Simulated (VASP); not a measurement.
# GaN: single point with LDA

**What was measured.**

“Studying electronic properties in GaN without electrical contacts using γ-γ vs e−-γ Perturbed Angular Correlations”, 2019, pmc:6823545 quotes, for a bulk crystal of GaN: band gap 3.503 ± 0.005 eV (direct).

GaN:

```
Ga N
1.0
     3.15866    0.00000    0.00000
    -1.57933    2.73548    0.00000
     0.00000    0.00000    5.13133
Ga N
2 2
Direct
  0.66667 0.33333 0.50000
  0.33333 0.66667 0.00000
  0.66667 0.33333 0.87500
  0.33333 0.66667 0.37500
```

```json
{
  "Program": "VASP 6.6.1",
  "Task": "single point",
  "Functional": "LDA",
  "Potentials or basis": "VASP PAW LDA potentials, release 64 (Ga_d, N_h)",
  "Cutoff": "1330 eV",
  "k mesh": "10 × 10 × 5",
  "Occupations": "fermi-dirac, width 0.05 eV",
  "Spin": "no spin polarisation"
}
```

The pressure is 0.6 GPa, the largest force is 0.133 eV/Å and the band gap on the k mesh is 2.13 eV.

Forces in eV/Å, atoms in the order of the input:
```
Ga   0.000  0.000 -0.133
Ga   0.000  0.000 -0.133
N    0.000  0.000  0.133
N    0.000  0.000  0.133
```

Stress tensor (GPa, compression positive):
```
-0.20  0.00  0.00
 0.00 -0.20  0.00
 0.00  0.00  2.15
```

Levels at points of the mesh, in eV from the valence-band top:
| k point | band 15 | band 16 | band 17 | band 18 | band 19 | band 20 | band 21 | band 22 |
| --- | --- | --- | --- | --- | --- | --- | --- | --- |
| (0.00, 0.00, 0.00) | -1.10 | -0.06 | 0.00 | 0.00 | 2.13 | 4.34 | 9.22 | 9.85 |
| (0.50, 0.00, 0.00) | -4.42 | -2.89 | -2.36 | -1.03 | 4.97 | 5.65 | 6.00 | 8.70 |

Run time: 3.4 min on 1 thread of Intel(R) Xeon(R) Platinum 8259CL CPU @ 2.50GHz (Skylake/Cascade Lake), with other jobs on the host, peak memory 0.36 GiB.

A measured gap of GaN is 3.503 eV (direct; quoted in “Studying electronic properties in GaN without electrical contacts using γ-γ vs e−-γ Perturbed Angular Correlations”, 2019, pmc:6823545); the calculated 2.13 eV misses it by -1.38 eV. Spin-orbit coupling on Ga is left out. The value is that of LDA, without temperature or zero-point motion. Semilocal functionals fall short of measured gaps as a rule.
